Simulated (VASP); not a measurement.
# LaB6: structure and properties in VASP, part 2 of 7

What structure does LaB6 take at this level, and what are its properties? The start is a cell from a database of measured crystal structures.

VASP 6.6.1; PBE with rVV10; plane waves and PAW (La, B).

Still holding for the runs below: This run has no spin polarisation. Its electron count is odd, so without a moment it is a metal by construction.

So far. Step 2 (Relaxing cell and atoms (PBE + rVV10)): It ends with a largest force of 0.005 eV/Å and a pressure of 0.15 GPa. The volume lies -0.7 % from that of the database's start, which holds the thermal and zero-point expansion of its experiment.

### Step 3. Single point with fields (PBE + rVV10)

A single point on the relaxed cell gives a clean self-consistent state, with density, ELF and potential written out.

The input, INCAR:

```
SYSTEM = LaB6
PREC = Accurate
ENCUT = 420
EDIFF = 1E-06
NELM = 100
ISMEAR = -1
SIGMA = 0.05
LREAL = .FALSE.
ALGO = Normal
GGA = PE
LUSE_VDW = .TRUE.
IVDW_NL = 2
BPARAM = 10
CPARAM = 0.0093
LASPH = .TRUE.
NBANDS = 21
LORBIT = 11
LWAVE = .FALSE.
LCHARG = .TRUE.
ISIF = 2
LELF = .TRUE.
LVHAR = .TRUE.
```

The input, POSCAR:

```
LaB6
1.0
    4.1473252675      0.0000000000      0.0000000000
    0.0000000000      4.1473252675      0.0000000000
    0.0000000000      0.0000000000      4.1473252675
La B
1 6
Direct
    0.0000000000      0.0000000000      0.0000000000
    0.5000000000      0.5000000000      0.8004891028
    0.5000000000      0.5000000000      0.1995108972
    0.5000000000      0.8004891028      0.5000000000
    0.8004891028      0.5000000000      0.5000000000
    0.5000000000      0.1995108972      0.5000000000
    0.1995108972      0.5000000000      0.5000000000
```

The input, KPOINTS:

```
Automatic mesh
0
Gamma
6 6 6
0 0 0
```

PAW data sets: La and B (PBE family, release 64).

Started as:

```sh
mpirun -np 2 vasp_std
```

The log of the run:

```text
[banner, memory and clock lines left out]
running    2 mpi-ranks, on    1 nodes
 distrk:  each k-point on    2 cores,    1 groups
 distr:  one band on    1 cores,    2 groups

 POSCAR found type information on POSCAR LaB
 POSCAR found :  2 types and       7 ions
 [... a notice as in an earlier step ...]

 LDA part: xc-table for (Slater+PW92), standard interpolation
|                                                                             |
|           W    W    AA    RRRRR   N    N  II  N    N   GGGG   !!!           |
|           W    W   A  A   R    R  NN   N  II  NN   N  G    G  !!!           |
|           W    W  A    A  R    R  N N  N  II  N N  N  G       !!!           |
|           W WW W  AAAAAA  RRRRR   N  N N  II  N  N N  G  GGG   !            |
|           WW  WW  A    A  R   R   N   NN  II  N   NN  G    G                |
|           W    W  A    A  R    R  N    N  II  N    N   GGGG   !!!           |
|                                                                             |
|     The number of bands has been changed from the values supplied in        |
|     The orbitals not found in the WAVECAR file will be initialized with     |
|     random numbers, which is usually adequate. For correlated               |
|     calculations, however, you should redo the groundstate calculation.     |
|     I found NBANDS = 21. Now, NBANDS = 22.                                  |
|                                                                             |

 POSCAR, INCAR and KPOINTS ok, starting setup
 FFT: planning ... GRIDC
 FFT: planning ... GRID_SOFT
 FFT: planning ... GRID
 WAVECAR not read
 entering main loop
       N       E                     dE             d eps       ncg     rms          rms(c)
Total rVV10 correction in eV:      0.2980908    30.3005447
DAV:   1     0.189426690126E+03    0.18943E+03   -0.97987E+03   928   0.139E+03
DAV:   2    -0.240150709329E+02   -0.21344E+03   -0.19084E+03  1064   0.268E+02
DAV:   3    -0.520204865890E+02   -0.28005E+02   -0.25700E+02  1248   0.121E+02
DAV:   4    -0.530947869353E+02   -0.10743E+01   -0.10698E+01  1616   0.216E+01
DAV:   5    -0.531230428464E+02   -0.28256E-01   -0.28225E-01  1352   0.291E+00    0.911E+00
Total rVV10 correction in eV:      0.3381048    30.3005448
DAV:   6    -0.489782259987E+02    0.41448E+01   -0.98627E+00  1378   0.168E+01    0.465E+00
Total rVV10 correction in eV:      0.3696811    30.3005447
DAV:   7    -0.486980046036E+02    0.28022E+00   -0.46709E+00  1438   0.105E+01    0.192E+00
Total rVV10 correction in eV:      0.3719832    30.3005447
DAV:   8    -0.488345315262E+02   -0.13653E+00   -0.20972E+00  1502   0.139E+01    0.153E+00
Total rVV10 correction in eV:      0.3774692    30.3005447
DAV:   9    -0.486838101694E+02    0.15072E+00   -0.35729E-01  1488   0.455E+00    0.753E-01
Total rVV10 correction in eV:      0.3797541    30.3005447
DAV:  10    -0.486635249617E+02    0.20285E-01   -0.32125E-01  1526   0.450E+00    0.319E-01
Total rVV10 correction in eV:      0.3804658    30.3005447
DAV:  11    -0.486603176140E+02    0.32073E-02   -0.25537E-02  1404   0.152E+00    0.152E-01
Total rVV10 correction in eV:      0.3803799    30.3005447
DAV:  12    -0.486599575824E+02    0.36003E-03   -0.10820E-03  1446   0.203E-01    0.111E-01
Total rVV10 correction in eV:      0.3803963    30.3005447
DAV:  13    -0.486593059763E+02    0.65161E-03   -0.30756E-03  1542   0.502E-01    0.511E-03
Total rVV10 correction in eV:      0.3803820    30.3005447
DAV:  14    -0.486593198085E+02   -0.13832E-04   -0.14350E-04  1156   0.765E-02    0.456E-03
Total rVV10 correction in eV:      0.3803828    30.3005447
DAV:  15    -0.486593208496E+02   -0.10411E-05   -0.99435E-06  1580   0.219E-02    0.434E-03
Total rVV10 correction in eV:      0.3804023    30.3005447
DAV:  16    -0.486593196111E+02    0.12386E-05   -0.69602E-06  1408   0.245E-02    0.185E-03
Total rVV10 correction in eV:      0.3804024    30.3005447
DAV:  17    -0.486593196796E+02   -0.68549E-07   -0.40620E-07   916   0.686E-03
Total rVV10 correction in eV:      0.3804064    30.3005447
Total rVV10 correction in eV:      0.3804039    30.3005447
   1 F= -.48659320E+02 E0= -.48654696E+02  d E =-.924737E-02
```

Run time: 44 s. Hardware: 2 MPI ranks of AMD EPYC 7R43, shared host; peak memory 0.34 GiB; 86 s of CPU time.

From OUTCAR (step 3):

```text
  LATTYP: Found a simple cubic cell.
 ALAT       =     4.1473252675

The static configuration has the point symmetry O_h .

 Found     20 irreducible k-points:

   k-points           NKPTS =     20   k-points in BZ     NKDIM =     20   number of bands    NBANDS=     22

   ENCUT  =  420.0 eV  30.87 Ry    5.56 a.u.   6.93  6.93  6.93*2*pi/ulx,y,z

   NELECT =      29.0000    total number of electrons

 E-fermi :   8.6227

 k-point     1 :       0.0000    0.0000    0.0000
  band No.  band energies     occupation
    ...
     10       1.6307      2.00000
     11       1.6307      2.00000
     12       6.7562      2.00000
     13       6.7562      2.00000
     14       6.7562      2.00000
     15       8.8220      0.03647
     16       8.8220      0.03647
     17       8.8220      0.03647
     18      10.1101      0.00000
     19      10.1101      0.00000
    ...

 k-point     2 :       0.1667    0.0000    0.0000
  band No.  band energies     occupation
    ...
     11       2.9853      2.00000
     12       6.1115      2.00000
     13       6.1115      2.00000
     14       6.8432      2.00000
     15       7.7805      2.00000
     16       9.5352      0.00000
     17       9.5352      0.00000
     18      10.1825      0.00000
     19      10.5168      0.00000
     20      10.5624      0.00000
    ...

  Total        0.0657704      0.0657704      0.0657704      0.0000000      0.0000000     -0.0000000
  in kB        1.4771912      1.4771912      1.4771912      0.0000000      0.0000000     -0.0000000
  external PRESSURE =       1.4771912 kB  Pullay stress =       0.0000000 kB

  energy-cutoff  :      420.00
  volume of cell :       71.34
      direct lattice vectors                 reciprocal lattice vectors
     4.147325268  0.000000000  0.000000000     0.241119260  0.000000000  0.000000000
     0.000000000  4.147325268  0.000000000     0.000000000  0.241119260  0.000000000
     0.000000000  0.000000000  4.147325268     0.000000000  0.000000000  0.241119260

 POSITION                                       TOTAL-FORCE (eV/Angst)
 -----------------------------------------------------------------------------------
      0.00000      0.00000      0.00000        -0.000000      0.000000     -0.000000
      2.07366      2.07366      3.31989        -0.000000     -0.000000      0.005436
      2.07366      2.07366      0.82744        -0.000000      0.000000     -0.005436
      2.07366      3.31989      2.07366        -0.000000      0.005436      0.000000
      3.31989      2.07366      2.07366         0.005436      0.000000      0.000000
      2.07366      0.82744      2.07366        -0.000000     -0.005436     -0.000000
      0.82744      2.07366      2.07366        -0.005436     -0.000000     -0.000000
 -----------------------------------------------------------------------------------
    total drift:                                0.000000      0.000000      0.000000

  FREE ENERGIE OF THE ION-ELECTRON SYSTEM (eV)
  ---------------------------------------------------
  free  energy   TOTEN  =       -48.6593196796 eV

  energy  without entropy=      -48.6500723051  energy(sigma->0) =      -48.65469599

 total charge
# of ion       s       p       d       f       tot
--------------------------------------------------
    1        1.993   5.656   0.636   0.228   8.513
    2        0.696   1.364   0.000   0.000   2.060
    3        0.696   1.364   0.000   0.000   2.060
    4        0.696   1.364   0.000   0.000   2.060
    5        0.696   1.364   0.000   0.000   2.060
    6        0.696   1.364   0.000   0.000   2.060
    7        0.696   1.364   0.000   0.000   2.060
--------------------------------------------------
tot          6.170  13.839   0.636   0.228  20.874

[... 4 parts as in an earlier step ...]

[... 5 further parts left out ...]
```

Numbers from this step:

* SCF cycles: 17
* bands: 22
* pressure: 0.1477 GPa

Valence electrons inside each PAW sphere by angular momentum. Sphere charges, by row:

| atom | s (e) | p (e) | d (e) | f (e) | tot (e) |
| --- | --- | --- | --- | --- | --- |
| La1 | 1.993 | 5.656 | 0.636 | 0.228 | 8.513 |
| B2 | 0.696 | 1.364 | 0 | 0 | 2.06 |
| B3 | 0.696 | 1.364 | 0 | 0 | 2.06 |
| B4 | 0.696 | 1.364 | 0 | 0 | 2.06 |
| B5 | 0.696 | 1.364 | 0 | 0 | 2.06 |
| B6 | 0.696 | 1.364 | 0 | 0 | 2.06 |
| B7 | 0.696 | 1.364 | 0 | 0 | 2.06 |

Valence density in the ac plane at fractional y = 0.500, with atoms of B within 0.2 Å of it. It is the smooth field of the valence electrons, not physical close to the nuclei.

Ten even steps from '0' (0.63 × 1e-1 e/Å³) to '9' (9.91 × 1e-1 e/Å³), each cell a mean:
```
00012589741000
00013577642100
00124654653210
12235776764321
44567777776544
77668765677667
99547754576479
88657755677578
55567777777655
22346777875432
11124654663211
00013565652100
00012589742000
00012589741000
```
Columns run along a (4.1 Å), rows up along c (4.1 Å). Atoms in or near the plane, at fractional coordinates: B at (0.50, 0.80), B at (0.50, 0.20), B at (0.80, 0.50), B at (0.20, 0.50).

Electrostatic potential energy in the ac plane at fractional y = 0.500, with atoms of B within 0.2 Å of it. With pseudopotentials it is smooth inside the atoms' cores, unlike the true potential.

Values in eV, 14 rows by 14 columns, each cell a mean:
```
  1   1   1   1  -2  -8 -21 -25 -17  -6   0   1   1   1
  1   1   1   0  -4 -20 -25 -17 -28 -15  -1   1   1   1
  1   1   1  -1  -7 -26 -13   1 -24 -20  -3   0   1   1
  0   0  -2  -3  -7 -22 -26 -18 -28 -16  -4  -3  -1   0
 -3  -7 -18 -20 -13 -10 -20 -23 -16 -10 -16 -20 -15  -6
 -7 -22 -26 -25 -26 -12  -7  -7  -8 -16 -28 -24 -28 -17
-12 -28  -6   1 -28 -17  -5  -5  -7 -23 -18   1 -17 -25
-10 -26 -18 -14 -29 -15  -6  -5  -7 -20 -26 -13 -25 -21
 -4 -11 -24 -26 -17 -10 -15 -17 -12 -10 -22 -26 -20  -8
 -1  -2  -6  -7  -7 -17 -29 -28 -26 -13  -7  -7  -4  -2
  1   1   0  -1  -7 -26 -14   1 -25 -20  -3  -1   0   1
  1   1   1   0  -6 -24 -18  -6 -26 -18  -2   1   1   1
  1   1   1   1  -2 -11 -26 -28 -22  -7   0   1   1   1
  1   1   1   1  -1  -4 -10 -12  -7  -3   0   1   1   1
```
Columns run along a (4.1 Å; values clipped at the 3rd and 97th percentile), rows up along c (4.1 Å). Atoms in or near the plane, at fractional coordinates: B at (0.50, 0.80), B at (0.50, 0.20), B at (0.80, 0.50), B at (0.20, 0.50).

ELF in the ac plane at fractional y = 0.500, with atoms of B within 0.2 Å of it. It is the smooth field of the valence electrons, not physical close to the nuclei.

Ten even steps from '_' (0.02) to '@' (0.94), each cell a mean:
```
____..--**%%%%%%%%##++--..__
....::==++++----==++++--....
----==++**==____::++**++----
++++++##%%##::..==####**++++
%%##++**%%##++==**%%##++++##
@@##::::++**==--++**==::==%%
@@%%____::==::::--==..__--%%
@@%%..__==++--::==++::__--%%
%%##==++####++==**####==++%%
****++##%%##==::++%%%%**++**
----==**##++____::**##++==--
....--==++==..__::++++==::..
____..--**##%%%%####++--..__
____..--**%%@@@@@@%%++--..__
```
Columns run along a (4.1 Å), rows up along c (4.1 Å). Atoms in or near the plane, at fractional coordinates: B at (0.50, 0.80), B at (0.50, 0.20), B at (0.80, 0.50), B at (0.20, 0.50).

In this run the pressure is 0.15 GPa, small enough to go on.

[end of part 2 of 7]

[Lines on the potential files, build, host, timing and source positions are cut from VASP's logs without a mark.]

[Logs are printed without paths, hosts, clocks, repeated set-up lines and the standing remarks that a program may print on its own settings, such as how far it seeks lower states.]

[Hosts, paths, dates, database ids (printed as entryN), source tags and the programs' standing remarks are cut or masked in the printed files.]

[A measured line is paired with the nearest computed mode of its activity, which favours agreement.]

[In band tables of VASP the shares of atoms and orbitals are scaled to a sum of 1 inside the atoms' spheres.]
